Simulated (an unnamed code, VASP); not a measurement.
# Rb2PtF6 (P-3m1): VASP beside the unnamed code

Wanted: the spread between two codes on one cell, functional and k mesh. The cell is taken from a series of runs on this material, whose earlier steps may have relaxed, scaled, displaced or heated it; both programs get it as it stands.

Program: the unnamed code. Level of theory: plane waves, with VASP 6.6.1 beside it; HSE06. Results are calculated unless marked as measured.

## 1. Set-up

It takes space group P-3m1 (No. 164, trigonal). The conventional cell has a = 5.948 Å, b = 5.948 Å, c = 4.809 Å, α = 90.00°, β = 90.00°, γ = 120.00°. Nearest to Rb lie 12 F at 2.96 to 3.06 Å. Nearest to Pt lie 6 F at 1.93 Å. F has 1 Pt at 1.93 Å and 4 Rb at 2.96 to 3.06 Å nearest. Farther neighbours and most contacts between anions are not listed.

Structure file:

```xyz
27
Lattice="8.9219 5.1511 0.0000 -8.9219 5.1511 0.0000 0.0000 0.0000 4.8092" Properties=species:S:1:pos:R:3 pbc="T T T"
Rb   -5.9480    3.4341    3.3915
Rb    0.0000    3.4341    3.3915
Rb    5.9480    3.4341    3.3915
Rb   -2.9740    1.7170    1.4177
Rb    2.9740    1.7170    1.4177
Rb    0.0000    6.8681    1.4177
Pt    0.0000    0.0000    0.0000
Pt   -2.9740    5.1511    0.0000
Pt    2.9740    5.1511    0.0000
F    -1.4049    0.8111    3.7552
F    -4.3788    5.9622    3.7552
F     1.5691    5.9622    3.7552
F    -2.9740    3.5289    3.7552
F     2.9740    3.5289    3.7552
F     0.0000    8.6800    3.7552
F     1.4049    0.8111    3.7552
F    -1.5691    5.9622    3.7552
F     4.3788    5.9622    3.7552
F    -7.5171    4.3400    1.0540
F    -1.5691    4.3400    1.0540
F     4.3788    4.3400    1.0540
F     0.0000    1.6222    1.0540
F    -2.9740    6.7733    1.0540
F     2.9740    6.7733    1.0540
F    -4.3788    4.3400    1.0540
F     1.5691    4.3400    1.0540
F     7.5171    4.3400    1.0540
```

## 2. The unnamed code: single point, HSE06

The unnamed code runs on its default PAW (the set named soft_2) files.

A single point takes one fixed geometry, so differences don't come from the geometry; what else differs is listed under the comparison.

The input, input.yaml:

```yaml
crystal:
  checkpoint: "../host.hybq.run"
basis:
  ecutwfc: 420.0
  ecutrho_ratio: 4
  xc_grid: 2
  fft_grid_basis: typed
  precision: f64
kpoints:
  mp_grid: { grid: [1, 1, 1] }
hamiltonian:
  xc: hse06
  pseudopotentials: { kind: paw }
scf:
  max_iter: 100
  occupations: { method: fermi_dirac, width: 0.01 }
output:
  eigenvalues: true
checkpoint:
  write: "../edges.hybq.run"
  compress: false
  write_wavefunctions: false
  write_every: 100000
```

Launch:

```
$ dft run input.yaml --threads 5 --pin off --max-ram 56524MiB --backend cuda --events-out ev --progress --plain --runs-dir out
```

Numbers of over 12 decimals in the logs are rounded to 6 here.

Output:

```text
crystal.checkpoint: the structure is that of <dir>, a `scf` run: its result, under hse06 at a charge of 0 e; 27 atoms read, 0 with a starting moment; no density is read with it (checkpoint.read); crystal.structure_sha256 for this input is
exact exchange: scf.exx.singularity resolves to wigner_seitz, which cuts the screened interaction at the faces of the exchange supercell's Wigner-Seitz cell, so that each pair interacts once, at the shortest of its separations (the periodic images that this leaves out come, for a point-like exchange hole, to about 0.248 eV on a filled level). The cut falls within the interaction's reach, and what an exchange supercel [...]
Engine: dft, x86_64-unknown-linux-gnu
Pseudopotentials: kind: paw
Pseudopotential: Rb, paw, valence charge 9, recommended cutoff 420 eV (normal), Rb.paw
Pseudopotential: Pt, paw, valence charge 18, recommended cutoff 420 eV (normal), Pt.paw
Pseudopotential: F, paw, valence charge 7, recommended cutoff 420 eV (normal), F.paw
Functional definition: HSE06
  parameter a = 0.25
  parameter omega = 0.11/bohr
  exchange = pbe_x - a*pbe_x_sr(omega) + a*exact_x_sr(omega)
  correlation = pbe_c
device memory: the entry about to start is reckoned to put 2.5 GiB on a device that reports 56.4 GiB free
GPU FFT provider: cuFFT
GPU libraries: cuBLAS 13.8.2, cuFFT 12.4.0, cuSOLVER 12.3.4
Crystal: 27 atoms, lattice volume = 442.041 Å³
Basis set: ecut = 420 eV, 8597 PW (Γ), exchange–correlation on 144×144×72 points (8 copies of the dense FFT grid, shifted against one another)
Bands: 144, of which v1, the nominal top of the filled ones, is band 117 counted from 1 (116 counted from 0)
Symmetry: 36 space group operations
Space group: P-3m1 (ITA 164), of the structure as read, at distance tolerance 7.6e-5 Å
k-points: 1
Non-local potential: Rb, projectors of the file, l = 0: 3, l = 1: 2, l = 2: 2
Non-local potential: Pt, projectors of the file, l = 0: 3, l = 1: 2, l = 2: 2, l = 3: 1
Non-local potential: F, projectors of the file, l = 0: 2, l = 1: 2, l = 2: 1
PAW form: soft (Blöchl's): semilocal exchange-correlation on the pseudo side does not see the compensation charge
PAW frozen core: Rb, regenerated for the run's functional, and the local potential with it (the file was generated under x = pbe(κ = 0.804, μ = 0.219515), c = pbe(β = 0.066725))
PAW frozen core: Pt, regenerated for the run's functional, and the local potential with it (the file was generated under x = pbe(κ = 0.804, μ = 0.219515), c = pbe(β = 0.066725))
PAW frozen core: F, regenerated for the run's functional, and the local potential with it (the file was generated under x = pbe(κ = 0.804, μ = 0.219515), c = pbe(β = 0.066725))
PAW one-centre angular grid: Rb, 110 points (default); XC on 64 Gauss nodes
PAW one-centre angular grid: Pt, 590 points (default); XC on 64 Gauss nodes
PAW one-centre angular grid: F, 110 points (default); XC on 64 Gauss nodes
Initial density: superposition of atomic densities (neutral atoms: chi_scale 0, normalization atom), corrected by the library's trained network
Initial wavefunctions: pseudopotential atomic-orbital guess
GPU buffer pool allocated for 186624 grid points (all kernels)
GPU transforms: local potential and band sums: pruned to the plane-wave sphere, on 72×72×36
Functional: x = pbe(κ = 0.804, μ = 0.219515), c = pbe(β = 0.066725), warm-up for x = pbe(κ = 0.804, μ = 0.219515) + 0.25 (exact − pbe) at short range (hse, ω = 0.207870 Å⁻¹), c = pbe(β = 0.066725); HSE06 as pw.x's `hse` composes it (authors' and Libxc's form: `xc: wpbeh`)
SCF iter   1: F=—  HF=-71732.044273 eV  |F-HF|=—  |Δ(HF+E_count)|=         —  Δρ=2.64e-3  dr2=2.12e-2  ethr=1.77e-3  ⟨swp⟩=17.0  Hψ=726  notcnv=0
preconditioner: auto → none  [insulator: Δε(μ)=3.060 eV  Ē_g=16.148 eV  σ=0.010 eV  W_gap=1.00  n_scr=104 (ndim 8)  ℏωp=25.6 eV  f_vac=0.101  D(μ)=0.00/eV (n_scr^D=0)]
SCF iter   2: F=—  HF=-71732.047010 eV  |F-HF|=—  |Δ(HF+E_count)|=   2.74e-3  Δρ=1.53e-3  dr2=8.31e-3  ethr=9.04e-6  ⟨swp⟩=9.0  Hψ=478  notcnv=0
SCF iter   3: F=—  HF=-71732.046361 eV  |F-HF|=—  |Δ(HF+E_count)|=   6.49e-4  Δρ=8.29e-4  dr2=2.02e-3  ethr=3.55e-6  ⟨swp⟩=4.0  Hψ=334  notcnv=0
SCF iter   4: F=-71732.046445 eV  HF=-71732.046453 eV  |F-HF|=8.45e-6  |Δ(HF+E_count)|=   9.16e-5  Δρ=3.42e-4  dr2=3.01e-4  ethr=8.65e-7  ⟨swp⟩=3.0  Hψ=306  notcnv=0
SCF 1 stopped early in 4 iterations: F = -71732.046445 eV  dr2 = 3.01e-4
  greatest PAW one-centre occupation: 1.000 electrons in one spin orbital (limit 2), on the Pt atom at site 8 (counted from 0), in its partial waves of l = 0
device memory: the entry about to start is reckoned to put 3.2 GiB on a device that reports 56.4 GiB free
GPU FFT provider: cuFFT
GPU libraries: cuBLAS 13.8.2, cuFFT 12.4.0, cuSOLVER 12.3.4
Initial density: handed on by an earlier stage of this run
Initial wavefunctions: those handed on with the density
GPU buffer pool allocated for 186624 grid points (all kernels)
GPU transforms: local potential and band sums: pruned to the plane-wave sphere, on 72×72×36
Functional: x = pbe(κ = 0.804, μ = 0.219515) + 0.25 (exact − pbe) at short range (hse, ω = 0.207870 Å⁻¹), c = pbe(β = 0.066725); HSE06 as pw.x's `hse` composes it (authors' and Libxc's form: `xc: wpbeh`)
Exchange kernel: α = 0.2500, screened, ω = 0.2079 Å⁻¹, Wigner–Seitz truncation, v(0) = 690.2128 eV·Å³, q-mesh 1×1×1, nearest image of the exchange supercell L = 4.81 Å, pair-density grid 45×45×24, without the augmentation charges, whose exchange is taken in its separable form (sized by the pseudopotential files, 60×60×36 at the most)
Frozen-core exchange: fock
SCF iter   1: F=—  HF=-71750.387222 eV  |F-HF|=—  |Δ(HF+E_count)|=         —  Δρ=1.09e-2  dr2=5.62e-1  ethr=1.29e-6  ⟨swp⟩=6.0  Hψ=698  notcnv=0
preconditioner: auto → none  [insulator: Δε(μ)=5.230 eV  Ē_g=18.762 eV  σ=0.010 eV  W_gap=1.00  n_scr=104 (ndim 8)  ℏωp=25.6 eV  f_vac=0.102  D(μ)=0.00/eV (n_scr^D=0)]
SCF iter   2: F=—  HF=-71750.315423 eV  |F-HF|=—  |Δ(HF+E_count)|=   7.18e-2  Δρ=8.89e-3  dr2=3.07e-1  ethr=1.29e-6  ⟨swp⟩=6.0  Hψ=641  notcnv=0
SCF iter   3: F=—  HF=-71750.247696 eV  |F-HF|=—  |Δ(HF+E_count)|=   6.77e-2  Δρ=2.98e-3  dr2=2.28e-2  ethr=1.29e-6  ⟨swp⟩=5.0  Hψ=543  notcnv=0
SCF iter   4: F=—  HF=-71750.331076 eV  |F-HF|=—  |Δ(HF+E_count)|=   8.34e-2  Δρ=1.53e-3  dr2=7.87e-3  ethr=1.29e-6  ⟨swp⟩=5.0  Hψ=508  notcnv=0
iter 5 solved again at ethr=2.58e-8 eV; its pass at ethr=1.29e-6 eV (dr2=6.04e-5 eV) is discarded
SCF iter   5: F=—  HF=-71750.329014 eV  |F-HF|=—  |Δ(HF+E_count)|=   2.06e-3  Δρ=1.99e-4  dr2=1.75e-4  ethr=2.58e-8  ⟨swp⟩=3.0  Hψ=670  notcnv=0
SCF iter   6: F=-71750.330083 eV  HF=-71750.330109 eV  |F-HF|=2.60e-5  |Δ(HF+E_count)|=   1.10e-3  Δρ=2.01e-4  dr2=5.09e-5  ethr=2.50e-8  ⟨swp⟩=4.0  Hψ=414  notcnv=0
SCF 2 stopped early in 6 iterations: F = -71750.330083 eV  dr2 = 5.09e-5
hybrid outer 1: dexx = +9.860e-2 eV, tail = 2.37e-4 eV
GPU FFT provider: cuFFT
GPU libraries: cuBLAS 13.8.2, cuFFT 12.4.0, cuSOLVER 12.3.4
GPU buffer pool allocated for 186624 grid points (all kernels)
GPU transforms: local potential and band sums: pruned to the plane-wave sphere, on 72×72×36
Exchange kernel: α = 0.2500, screened, ω = 0.2079 Å⁻¹, Wigner–Seitz truncation, v(0) = 690.2128 eV·Å³, q-mesh 1×1×1, nearest image of the exchange supercell L = 4.81 Å, pair-density grid 45×45×24, without the augmentation charges, whose exchange is taken in its separable form (sized by the pseudopotential files, 60×60×36 at the most)
Frozen-core exchange: fock
SCF iter   1: F=—  HF=-71750.329975 eV  |F-HF|=—  |Δ(HF+E_count)|=         —  Δρ=7.63e-5  dr2=1.37e-5  ethr=5.06e-7  ⟨swp⟩=6.0  Hψ=320  notcnv=0
preconditioner: auto → none  [insulator: Δε(μ)=5.274 eV  Ē_g=18.705 eV  σ=0.010 eV  W_gap=1.00  n_scr=104 (ndim 8)  ℏωp=25.6 eV  f_vac=0.118  D(μ)=0.00/eV (n_scr^D=0)]
iter 2 solved again at ethr=2.41e-10 eV; its pass at ethr=4.42e-9 eV (dr2=5.65e-7 eV) is discarded
SCF iter   2: F=—  HF=-71750.329973 eV  |F-HF|=—  |Δ(HF+E_count)|=   1.42e-6  Δρ=2.30e-5  dr2=7.83e-7  ethr=2.41e-10  ⟨swp⟩=4.0  Hψ=610  notcnv=0
SCF iter   3: F=—  HF=-71750.329975 eV  |F-HF|=—  |Δ(HF+E_count)|=   1.46e-6  Δρ=1.43e-5  dr2=4.95e-7  ethr=2.41e-10  ⟨swp⟩=5.0  Hψ=418  notcnv=0
SCF iter   4: F=-71750.329975 eV  HF=-71750.329975 eV  |F-HF|=9.42e-9  |Δ(HF+E_count)|=   1.25e-7  Δρ=2.80e-6  dr2=2.03e-8  ethr=2.00e-10  ⟨swp⟩=4.0  Hψ=298  notcnv=0
SCF 3 converged in 4 iterations: F = -71750.329975 eV  dr2 = 2.03e-8
hybrid outer 2: dexx = +1.957e-6 eV, tail = 7.36e-8 eV, Δε = 2.05e-3 eV (about 4.75e-5 eV left of the loop's levels)
hybrid SCF converged: 2 outer / 10 inner (+4 warm-up), last move |dexx| = 1.96e-6 eV, tail = 7.36e-8 eV
Stability not checked: this state was not tested for a lower state beside it, because the functional holds exact exchange (a hybrid, or Hartree-Fock), whose exchange loop this test does not read (fock_operator; see scf.lower_state_search)
Free energy (F): -71750.329975 eV
Frozen-core exchange: fock
Harris-Foulkes:  -71750.329975 eV  (|F-HF|=9.42e-9)
Internal energy: -71750.329975 eV  (E = F + TS)
E sigma→0 (E₀):  -71750.329975 eV
Fermi energy:    5.225411 eV
--- Per-component energies (eV) ---
  E_band       = -2830.852509
  E_kinetic    = 6801.225507
  E_local      = -24907.973021  (includes V_loc(G=0)·N_el)
  E_nonlocal   = 2934.056167
  E_hartree    = 9357.218996
  E_xc         = -2401.619751
  E_vxc        = -2832.229889  (∫ρ·V_xc dr)
  E_exx        = -788.433567  (= α·E_x^exact, valence–valence)
  E_paw        = -47506.762638  (= ΣΔE_a)
  E_vpaw       = -1963.547243  (= ΣTr[D̂ρ^β])
  E_aug_tail   = 0.036792  (compensation charges beyond the density's cutoff)
  E_ewald      = -15229.236906
  E_core_change = -8.841555  (= ΣΔE_core)
  E_smearing   = -0.000000  (= −TS)
  E_closure    = -0.000000  (closes the sum)
  Σ components = -71750.329975   (vs F -71750.329975, Δ=0.00e0)
--- Band table (eV) ---
  k-point 0: bands = [... 113 lower, 2.5886, 2.5886, 2.5886, 2.5886, 7.8622, 7.8622, 7.8622, 7.8622, ... 23 higher]
```

Wall time 3.4 s (1 × NVIDIA H100 80GB HBM3 with 5 threads of AMD EPYC 7R13 (Zen 3), shared host); peak memory 1.2 GiB.

In the SCF lines HF is the Harris–Foulkes energy and dr2 the Hartree energy of the density residual, in eV; the loop may stop once dr2 is under the threshold and the program's other checks hold. Hψ counts applications of the Hamiltonian.

(Continued in part 2 of 2.)

[Lines on the potential files, build, host, timing and source positions are cut from VASP's logs without a mark.]

[Logs are printed without paths, hosts, clocks, repeated set-up lines and the standing remarks that a program may print on its own settings, such as how far it seeks lower states.]

[Hosts, paths, dates, database ids (printed as entryN), source tags and the programs' standing remarks are cut or masked in the printed files.]

[VASP runs that did not converge can be left out without a line of their own.]
